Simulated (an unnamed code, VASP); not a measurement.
KPt: VASP and the unnamed code over several settings

```xyz
2
Lattice="3.0008 0.0000 0.0000 -1.5004 2.5988 0.0000 0.0000 0.0000 5.3456" Properties=species:S:1:pos:R:3 pbc="T T T"
Pt    1.5004    0.8663    0.0000
K     0.0000    0.0000    2.6728
```

The cell comes from a database or a generator and needn't be the stable form of this composition.

Single points on this cell with VASP 6.6.1 and the unnamed code. Each row is one pair of runs. Alike in all rows: spin: off; k mesh: 10 × 10 × 5.

```csv
level,smearing,"VASP's potentials, cutoff","unnamed code's potentials, cutoff","gap on the k mesh at the Fermi level (eV), VASP","gap on the k mesh at the Fermi level (eV), the unnamed code","pressure (GPa), VASP","pressure (GPa), the unnamed code","largest component of the traceless stress (GPa), VASP","largest component of the traceless stress (GPa), the unnamed code"
LDA,"gaussian, width 0.05 eV","VASP PAW LDA potentials, release 64 (Pt, K_pv), 500 eV","unnamed-code PAW, 420 eV",?,none,?,-7.1,?,1.31
RPBE,"gaussian, width 0.02 eV","VASP PAW PBE potentials, release 64 (Pt, K_sv), 520 eV","unnamed-code PAW, 420 eV",none,none,3.4,3.3,0.48,0.44
r2SCAN+D4,"gaussian, width 0.05 eV","VASP PAW PBE potentials, release 54 (Pt, K_sv), 520 eV","unnamed-code PAW, 500 eV",none,none,-2.7,-2.9,0.69,0.57
PBEsol,"gaussian, width 0.02 eV","VASP PAW PBE potentials, release 64 (Pt, K_pv), 500 eV","unnamed-code PAW, 420 eV",none,none,-2.6,-4.1,1.60,1.33
PBE,"fermi-dirac, width 0.05 eV","VASP PAW PBE potentials, release 64 (Pt, K_sv), 520 eV","unnamed-code PAW, 420 eV",none,none,0.5,0.3,0.59,0.56
```

Q: Fill in what VASP gave in row 1.

A: gap on the k mesh at the Fermi level (eV): none; pressure (GPa): -5.4; largest component of the traceless stress (GPa): 1.50.

A gap of «none» marks a metal or a gap that the smearing closes.

Caveats: pairwise dispersion overbinds metals, which lowers pressure and volume (some rows); the PAW data sets were made with another functional, which shifts forces and pressure a little (VASP); the PAW data sets come from PBE, with cores solved anew for the run's functional, which leaves a small shift of forces and pressure (unnamed code).

The runs don't all hold the same shells in valence.

Wall times: PBE single point in the unnamed code, 1.4 s on 2 threads; RPBE single point in the unnamed code, 3.2 s on 2 threads; r2SCAN+D4 single point in the unnamed code, 5.8 s on 2 threads. Between them, the runs used 1 to 2 threads of various AMD EPYC, Arm Neoverse and Intel Xeon processors. The times give a sense of scale, and aren't a controlled comparison. The hosts were shared with other jobs. The unnamed code was a development build.
